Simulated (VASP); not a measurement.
# YSc (P-6m2) in VASP: further runs, part 2 of 2

VASP 6.6.1. Earlier steps stand in the parts before.

### 5 Single point, PBEsol

This run uses another cell than the first one, of 30.16 Å³/atom, 1.130 times its volume.

INCAR

```
PREC = Accurate ; ENCUT = 520
EDIFF = 1E-7 ; ISMEAR = 1
SIGMA = 0.1 ; LREAL = F
LASPH = T ; NELM = 100
ALGO = Normal ; ISIF = 2
LWAVE = F ; LCHARG = F
GGA = PS ; NBANDS = 18
```

KPOINTS

```
Automatic mesh
0
Gamma
  9 9 6
```

POSCAR

```
YSc
1.0
    3.5664891137      0.0000000000      0.0000000000
   -1.7832445518      3.0886701704      0.0000000000
    0.0000000000      0.0000000000      5.4752311676
Y Sc
1 1
Direct
    0.0000000000      0.0000000000      0.0000000000
    0.3333333333      0.6666666667      0.5000000000
```

Potentials or basis: VASP PAW PBE potentials, release 64 (Y_sv, Sc_sv).

The run is started by

```sh
> cat potpaw_PBE.64/Y_sv/POTCAR potpaw_PBE.64/Sc_sv/POTCAR > POTCAR
> mpirun -np 1 vasp_std > vasp.out
```

OUTCAR:

```text
PREC = Accurate
   ENCUT = 520
   EDIFF = 1E-7
   ISMEAR = 1
   LREAL = F
   LASPH = T
   NELM = 100
   ISIF = 2
   GGA = PS

 ion  position               nearest neighbor table
   1  0.000  0.000  0.000-   2 3.43   2 3.43   2 3.43   2 3.43   2 3.43   2 3.43
   2  0.333  0.667  0.500-   1 3.43   1 3.43   1 3.43   1 3.43   1 3.43   1 3.43

  LATTYP: Found a hexagonal cell.
 ALAT       =     3.5664891137
 C/A-ratio  =     1.5351879658

  Lattice vectors:

[... 690 lines left out ...]

 [... further k-points ...]

------------------------ aborting loop because EDIFF is reached ----------------------------------------

  FORCE on cell =-STRESS in cart. coord.  units (eV):
  Direction    XX          YY          ZZ          XY          YZ          ZX
  --------------------------------------------------------------------------------------
  -------------------------------------------------------------------------------------
  Total       -1.5457165     -1.5457165     -1.4885314     -0.0000000      0.0000000      0.0000000
  in kB      -41.0606227    -41.0606226    -39.5415497     -0.0000001      0.0000000      0.0000000
  external PRESSURE =     -40.5542650 kB  Pullay stress =       0.0000000 kB

 VOLUME and BASIS-vectors are now :
 -----------------------------------------------------------------------------
  energy-cutoff  :      520.00
  volume of cell :       60.31
      direct lattice vectors                 reciprocal lattice vectors
     3.566489114  0.000000000  0.000000000     0.280387790  0.161881966  0.000000000
    -1.783244552  3.088670170  0.000000000     0.000000000  0.323763932  0.000000000
     0.000000000  0.000000000  5.475231168     0.000000000  0.000000000  0.182640690

 POSITION                                       TOTAL-FORCE (eV/Angst)
 -----------------------------------------------------------------------------------
      0.00000      0.00000      0.00000         0.000000      0.000000      0.000000
      0.00000      2.05911      2.73762        -0.000000     -0.000000      0.000000
 -----------------------------------------------------------------------------------
    total drift:                                0.000000     -0.000000     -0.000000

  FREE ENERGIE OF THE ION-ELECTRON SYSTEM (eV)
  ---------------------------------------------------
  free  energy   TOTEN  =       -13.2620196282 eV

  energy  without entropy=      -13.2632742652  energy(sigma->0) =      -13.26243784
```

OSZICAR:

```text
N       E                     dE             d eps       ncg     rms          rms(c)
DAV:   1     0.209999441936E+03    0.21000E+03   -0.11104E+04  1728   0.122E+03
DAV:   2    -0.333862996635E+01   -0.21334E+03   -0.21034E+03  1744   0.380E+02
DAV:   3    -0.139627221599E+02   -0.10624E+02   -0.10363E+02  2566   0.846E+01
DAV:   4    -0.145507673347E+02   -0.58805E+00   -0.58596E+00  2928   0.176E+01
DAV:   5    -0.145638825498E+02   -0.13115E-01   -0.13106E-01  2510   0.189E+00    0.288E+01
DAV:   6    -0.135970834192E+02    0.96680E+00   -0.77702E+00  2608   0.171E+01    0.999E+00
DAV:   7    -0.135261026567E+02    0.70981E-01   -0.66063E+00  2642   0.832E+00    0.130E+01
DAV:   8    -0.132699407705E+02    0.25616E+00   -0.18062E+00  2638   0.754E+00    0.187E+00
DAV:   9    -0.132715915782E+02   -0.16508E-02   -0.16385E-01  2516   0.374E+00    0.614E-01
DAV:  10    -0.132620701239E+02    0.95215E-02   -0.70828E-02  2544   0.164E+00    0.168E-01
DAV:  11    -0.132620174458E+02    0.52678E-04   -0.14808E-03  2778   0.253E-01    0.467E-02
DAV:  12    -0.132620201700E+02   -0.27242E-05   -0.43088E-05  2528   0.588E-02    0.196E-02
DAV:  13    -0.132620196829E+02    0.48713E-06   -0.29093E-05  2872   0.480E-02    0.336E-03
DAV:  14    -0.132620196282E+02    0.54672E-07   -0.87681E-07  2516   0.697E-03
   1 F= -.13262020E+02 E0= -.13262438E+02  d E =0.125464E-02
```

stdout:

```text
POSCAR found type information on POSCAR Y Sc
 POSCAR found :  2 types and       2 ions
 scaLAPACK will be used
 -----------------------------------------------------------------------------
|                                                                             |
|                                                                             |
|     You enforced a specific xc type in the INCAR file but a different       |
|     I HOPE YOU KNOW WHAT YOU ARE DOING!                                     |
|                                                                             |
 -----------------------------------------------------------------------------

 LDA part: xc-table for (Slater+PW92), standard interpolation
 POSCAR, INCAR and KPOINTS ok, starting setup
 FFT: planning ... GRIDC
 FFT: planning ... GRID_SOFT
 FFT: planning ... GRID
 WAVECAR not read
 entering main loop
```

It took 51 s on 1 thread of Intel Xeon Platinum 8375C at 2.90GHz (Ice Lake), shared host; peak memory 0.22 GiB.

Results:

- Free energy: -13.2620 eV
- Pressure: -4.1 GPa
- Band gap on the k mesh: none (metal or under the smearing width)

Caveat: the PAW data sets were made with another functional, which shifts forces and pressure a little.

### 6 Single point, PBEsol

This run uses another cell than the first one, of 31.32 Å³/atom, 1.174 times its volume.

INCAR

```
PREC = Accurate
ENCUT = 520
EDIFF = 1E-7
ISMEAR = 1
SIGMA = 0.1
LREAL = False
LASPH = True
NELM = 100
ALGO = Normal
ISIF = 2
LWAVE = False
LCHARG = True
GGA = PS
LELF = True
LVHAR = True
NBANDS = 18
```

KPOINTS

```
regular mesh
0
Gamma
  9 9 6
```

POSCAR

```
YSc
1.0
    3.6116393386      0.0000000000      0.0000000000
   -1.8058196642      3.1277714121      0.0000000000
    0.0000000000      0.0000000000      5.5445452495
Y Sc
1 1
Direct
    0.0000000000      0.0000000000      0.0000000000
    0.3333333333      0.6666666667      0.5000000000
```

Potentials or basis: VASP PAW PBE potentials, release 64 (Y_sv, Sc_sv).

The run is started by

```sh
> cat potpaw_PBE.64/Y_sv/POTCAR potpaw_PBE.64/Sc_sv/POTCAR > POTCAR
> mpirun -np 1 vasp_std > vasp.out
```

Run time: 48 s. Hardware: 1 thread of Intel Xeon Platinum 8375C at 2.90GHz (Ice Lake), shared host; peak memory 0.22 GiB.

It converged, with:

```
Free energy            : -13.1947 eV
Pressure               : -5.3 GPa
Band gap on the k mesh : none (metal or under the smearing width)
```

Stress tensor (GPa, compression positive):
```
-5.34  0.00  0.00
 0.00 -5.34  0.00
 0.00  0.00 -5.16
```

Levels at points of the mesh, in eV from the Fermi level:
```csv
k point,band 8,band 9,band 10,band 11,band 12,band 13,band 14,band 15
"(0.00, 0.00, 0.00)",-22.34,-4.74,-1.63,0.69,1.37,1.37,1.77,1.96
"(0.00, 0.00, 0.50)",-22.34,-3.39,-3.23,0.84,1.03,1.25,1.25,1.43
```

Caveat: the PAW data sets were made with another functional, which shifts forces and pressure a little.

### 7 Overview

| cell | gap on the mesh (eV) | pressure (GPa) |
| --- | --- | --- |
| P-6m2, 26.68 Å³/atom | none | 1.3 |
| P-6m2, 27.84 Å³/atom | none | -0.8 |
| P-6m2, 29.0 Å³/atom | none | -2.6 |
| P-6m2, 30.16 Å³/atom | none | -4.1 |
| P-6m2, 31.32 Å³/atom | none | -5.3 |

Alike in all rows: task single point; level PBEsol; potentials or basis VASP PAW PBE potentials, release 64 (Y_sv, Sc_sv); no spin polarisation; k mesh 9 × 9 × 6; cutoff (eV) 520; smearing methfessel-paxton 0.1 eV.

Every run on the cell as given and a fine mesh finds a metal.

Caveats: the PAW data sets were made with another functional, which shifts forces and pressure a little.

Total energies depend on the potentials used, so only differences within one code and one set of settings carry meaning.
